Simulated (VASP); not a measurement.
# CdCu3 (Pm-3m) in VASP: single point with BLYP+D3(BJ)

Aim: the single point of CdCu3 with BLYP+D3(BJ).

Program: VASP 6.6.1. These are calculated values, not measurements. Logs are shortened: lines on timing, memory, paths and dates and some standing lists are left out, and cuts for length are marked.

## Step 1: The cell of the first run

It takes space group Pm-3m (No. 221, cubic). Conventional cell: a = 3.752 Å, b = 3.752 Å, c = 3.752 Å, α = 90.00°, β = 90.00°, γ = 90.00°. Cd (site symmetry m-3m) has 12 Cu at 2.65 Å within 3.5 Å. Cu (site symmetry 4/mmm) has 4 Cd at 2.65 Å and 8 Cu at 2.65 Å within 3.5 Å.

## Step 2: Single point, BLYP+D3(BJ)

File INCAR:

```
SYSTEM = CdCu3
  PREC = Accurate
  ENCUT = 820
  EDIFF = 1E-6
  ISMEAR = -1
  SIGMA = 0.15
  LREAL = .FALSE.
  LASPH = .TRUE.
  NELM = 120
  ALGO = Normal
  ISIF = 2
  LWAVE = .FALSE.
  LCHARG = .FALSE.
  GGA = B5
  ALDAX = 1.0
  AGGAX = 1.0
  AGGAC = 1.0
  ALDAC = 0.0
  IVDW = 12
  VDW_S6 = 1.0
  VDW_S8 = 2.6996
  VDW_A1 = 0.4298
  VDW_A2 = 4.2359
  NBANDS = 46
  GGA_COMPAT = .FALSE.
```

File KPOINTS:

```
Automatic mesh
0
G
  6 6 6
  0 0 0
```

File POSCAR:

```
CdCu3
1.0
    3.7523407103      0.0000000000      0.0000000000
    0.0000000000      3.7523407103      0.0000000000
    0.0000000000      0.0000000000      3.7523407103
Cd Cu
1 3
Direct
    0.0000000000      0.0000000000      0.0000000000
    0.0000000000      0.5000000000      0.5000000000
    0.5000000000      0.0000000000      0.5000000000
    0.5000000000      0.5000000000      0.0000000000
```

Potentials or basis: VASP PAW PBE potentials, release 64 (Cd_sv_GW, Cu_sv_GW).

On the command line:

```bash
> cat potpaw_PBE.64/Cd_sv_GW/POTCAR potpaw_PBE.64/Cu_sv_GW/POTCAR > POTCAR
> mpirun -np 1 vasp_std > vasp.out
```

OUTCAR:

```text
SYSTEM = CdCu3
   PREC = Accurate
   ENCUT = 820
   EDIFF = 1E-6
   ISMEAR = -1
   LREAL = .FALSE.
   LASPH = .TRUE.
   NELM = 120
   ISIF = 2
   GGA = B5
   IVDW = 12
 IVDW          = 12

 ion  position               nearest neighbor table
   1  0.000  0.000  0.000-   2 2.65   3 2.65   4 2.65   2 2.65   3 2.65   2 2.65   4 2.65   2 2.65
                             3 2.65   4 2.65   3 2.65   4 2.65
   2  0.000  0.500  0.500-   1 2.65   3 2.65   4 2.65   1 2.65   4 2.65   1 2.65   3 2.65   1 2.65
                             3 2.65   4 2.65   4 2.65   3 2.65
   3  0.500  0.000  0.500-   1 2.65   2 2.65   4 2.65   1 2.65   4 2.65   2 2.65   4 2.65   4 2.65
                             1 2.65   2 2.65   1 2.65   2 2.65
   4  0.500  0.500  0.000-   1 2.65   2 2.65   3 2.65   2 2.65   3 2.65   1 2.65   3 2.65   3 2.65
                             1 2.65   2 2.65   2 2.65   1 2.65

  LATTYP: Found a simple cubic cell.
 ALAT       =     3.7523407103

  Lattice vectors:

 A1 = (   3.7523407103,   0.0000000000,   0.0000000000)
 A2 = (   0.0000000000,   3.7523407103,   0.0000000000)
 A3 = (   0.0000000000,   0.0000000000,   3.7523407103)

Analysis of symmetry for initial positions (statically):
=====================================================================
 Subroutine PRICEL returns:
 Original cell was already a primitive cell.

 Routine SETGRP: Setting up the symmetry group for a
 simple cubic supercell.

 Subroutine GETGRP returns: Found 48 space group operations
 (whereof 48 operations were pure point group operations)
 out of a pool of 48 trial point group operations.

The static configuration has the point symmetry O_h .

Analysis of symmetry for dynamics (positions and initial velocities):
=====================================================================
 Subroutine PRICEL returns:
 Original cell was already a primitive cell.

 Routine SETGRP: Setting up the symmetry group for a
 simple cubic supercell.

 Subroutine GETGRP returns: Found 48 space group operations
 (whereof 48 operations were pure point group operations)
 out of a pool of 48 trial point group operations.

The dynamic configuration has the point symmetry O_h .

 Subroutine INISYM returns: Found 48 space group operations
 (whereof 48 operations are pure point group operations),
 and found     1 'primitive' translations

----------------------------------------------------------------------------------------

                                     Primitive cell

  volume of cell :      52.8332
[... 88 lines left out ...]
   EDIFF  = 0.1E-05   stopping-criterion for ELM
   LREAL  =      F    real-space projection
   EDIFFG = 0.1E-04   stopping-criterion for IOM
   NSW    =      0    number of steps for IOM
   IBRION =     -1    ionic relax: 0-MD 1-quasi-New 2-CG
   NFREE  =      0    steps in history (QN), initial steepest desc. (CG)
   ISIF   =      2    stress and relaxation
   ISYM   =      2    0-nonsym 1-usesym 2-fastsym
   POTIM  = 0.5000    time-step for ionic-motion
   TEBEG  =    0.0;   TEEND  =   0.0 temperature during run
   PSTRESS=    0.0 pullay stress
   NELECT =      77.0000    total number of electrons
   NUPDOWN=      -1.0000    fix difference up-down
   EMIN   =  10.00;   EMAX   =-10.00  energy-range for DOS
   EFERMI =   0.00;   METHOD = LEGACY
   ISMEAR =    -1;   SIGMA  =   0.15  broadening in eV -4-tet -1-fermi 0-gaus
   EFERMI_NEDOS =   21; number of points for ismear=-14 and -15
   IALGO  =     38    algorithm
   IMIX   =      4    mixing-type and parameters
     AMIX     =   0.40;   BMIX     =  1.00
     AMIX_MAG =   1.60;   BMIX_MAG =  1.00
  volume/ion in A,a.u.               =      13.21        89.13
  Fermi-wavevector in a.u.,A,eV,Ry     =   1.856106  3.507532 46.873839  3.445130
  Thomas-Fermi vector in A             =   2.905061
   LORBIT       =      0    0 simple, 1 ext, 2 COOP (PROOUT), +10 PAW based schemes
   GGA     = B5    functional components
   LHFCALC =     F    Hartree Fock is set to
   AEXX    =    0.0000 exact exchange contribution
   IVDW    =    12    specifies the selected vdW correction
   LEPSILON=     F    determine dielectric tensor
   LRPA    =     F    only Hartree local field effects (RPA)
 non-spin polarized calculation
  energy-cutoff  :      820.00
  volume of cell :       52.83
 maximum number of plane-waves:      2872
 NGX is ok and might be reduce to    36
   NGX = 17   NGY = 17   NGZ = 17

 number of electron      76.9999998 magnetization

 Free energy of the ion-electron system (eV)
  ---------------------------------------------------
  ext. energy  EPLUGINS =         0.00000000
  ---------------------------------------------------
  free energy    TOTEN  =        -8.62932131 eV

  energy without entropy =       -8.53418606  energy(sigma->0) =       -8.58175368

 E-fermi :   8.6023     XC(G=0): -12.5592

 val. band max:        8.4784312323   @ k =   0.5000   0.3333   0.3333
 cond. band min:       8.6964845177   @ k =   0.5000   0.3333   0.3333
 fundamental gap:      0.2180532854
 Fermi energy:         8.6023173203

 k-point     1 :       0.0000    0.0000    0.0000
  band No.  band energies     occupation
      1    -103.7721      2.00000
      2    -103.7635      2.00000
      3    -103.7635      2.00000
      4     -94.1618      2.00000
      5     -61.4704      2.00000
      6     -61.4704      2.00000
[... 969 lines left out ...]
     45      26.8313      0.00000
     46      26.9990      0.00000

------------------------ aborting loop because EDIFF is reached ----------------------------------------

 Edisp (eV)   -5.15445

 E8    (eV) :    -3.7750

  FORCE on cell =-STRESS in cart. coord.  units (eV):
  Direction    XX          YY          ZZ          XY          YZ          ZX
  --------------------------------------------------------------------------------------
  -------------------------------------------------------------------------------------
  Total      -0.15994    -0.15994    -0.15994    -0.00000    -0.00000     0.00000
  in kB      -4.85026    -4.85026    -4.85026    -0.00000    -0.00000     0.00000
  external pressure =       -4.85 kB  Pullay stress =        0.00 kB

 VOLUME and BASIS-vectors are now :
 -----------------------------------------------------------------------------
  energy-cutoff  :      820.00
  volume of cell :       52.83
      direct lattice vectors                 reciprocal lattice vectors
     3.752340710  0.000000000  0.000000000     0.266500320  0.000000000  0.000000000
     0.000000000  3.752340710  0.000000000     0.000000000  0.266500320  0.000000000
     0.000000000  0.000000000  3.752340710     0.000000000  0.000000000  0.266500320

 POSITION                                       TOTAL-FORCE (eV/Angst)
 -----------------------------------------------------------------------------------
      0.00000      0.00000      0.00000         0.000000      0.000000      0.000000
      0.00000      1.87617      1.87617         0.000000      0.000000      0.000000
      1.87617      0.00000      1.87617         0.000000      0.000000      0.000000
      1.87617      1.87617      0.00000         0.000000      0.000000      0.000000
 -----------------------------------------------------------------------------------
    total drift:                                0.000000      0.000000      0.000000

  FREE ENERGIE OF THE ION-ELECTRON SYSTEM (eV)
  ---------------------------------------------------
  free  energy   TOTEN  =       -13.7837740449 eV

  energy  without entropy=      -13.6886387938  energy(sigma->0) =      -13.73620642
```

OSZICAR:

```text
N       E                     dE             d eps       ncg     rms          rms(c)
DAV:   1     0.249337486490E+04    0.24934E+04   -0.55174E+04  2568   0.676E+03
DAV:   2     0.457048324765E+03   -0.20363E+04   -0.19725E+04  2456   0.158E+03
DAV:   3     0.323619896507E+02   -0.42469E+03   -0.39318E+03  3354   0.105E+03
DAV:   4    -0.769439613293E+01   -0.40056E+02   -0.38112E+02  3524   0.406E+02
DAV:   5    -0.106468237874E+02   -0.29524E+01   -0.29331E+01  3656   0.101E+02    0.453E+01
DAV:   6    -0.103432331232E+02    0.30359E+00   -0.29981E+01  2824   0.220E+02    0.181E+01
DAV:   7    -0.901967911763E+01    0.13236E+01   -0.17537E+01  2632   0.198E+02    0.176E+01
DAV:   8    -0.863055580560E+01    0.38912E+00   -0.20133E+00  3264   0.549E+01    0.325E+00
DAV:   9    -0.863289474452E+01   -0.23389E-02   -0.21456E-01  3648   0.146E+01    0.932E-01
DAV:  10    -0.862941841366E+01    0.34763E-02   -0.18635E-02  3432   0.471E+00    0.149E-01
DAV:  11    -0.862932034588E+01    0.98068E-04   -0.13213E-03  3496   0.123E+00    0.107E-01
DAV:  12    -0.862932417418E+01   -0.38283E-05   -0.25994E-04  3512   0.597E-01    0.577E-02
DAV:  13    -0.862932174093E+01    0.24333E-05   -0.37275E-05  3160   0.232E-01    0.996E-03
DAV:  14    -0.862932130914E+01    0.43178E-06   -0.10659E-06  1344   0.427E-02
   1 F= -.13783774E+02 E0= -.13736206E+02  d E =-.951353E-01
```

stdout:

```text
POSCAR found type information on POSCAR CdCu
 POSCAR found :  2 types and       4 ions
 scaLAPACK will be used
 -----------------------------------------------------------------------------
|                                                                             |
|                                                                             |
|     You enforced a specific xc type in the INCAR file but a different       |
|     I HOPE YOU KNOW WHAT YOU ARE DOING!                                     |
|                                                                             |
 -----------------------------------------------------------------------------

 LDA part: xc-table for (Slater(with rela. corr.)+VWN5), standard interpolation
 POSCAR, INCAR and KPOINTS ok, starting setup
 FFT: planning ... GRIDC
 FFT: planning ... GRID_SOFT
 FFT: planning ... GRID
 WAVECAR not read
 entering main loop
```

Wall time 70 s (1 thread of Intel Xeon 6975P-C (Granite Rapids), shared host); peak memory 0.29 GiB.

Results:

* Free energy: -13.7838 eV
* Pressure: -0.5 GPa
* Band gap on the k mesh: zero (an odd number of electrons rules out a gap without spin polarisation)
* Dispersion energy per atom: -1.289 eV

Caveat: the dispersion term is far too large for a dense solid, which distorts pressure and volume; the PAW data sets were made with another functional, which shifts forces and pressure a little.

The gap in the log of VASP goes by the Fermi energy; the results here count the filled bands.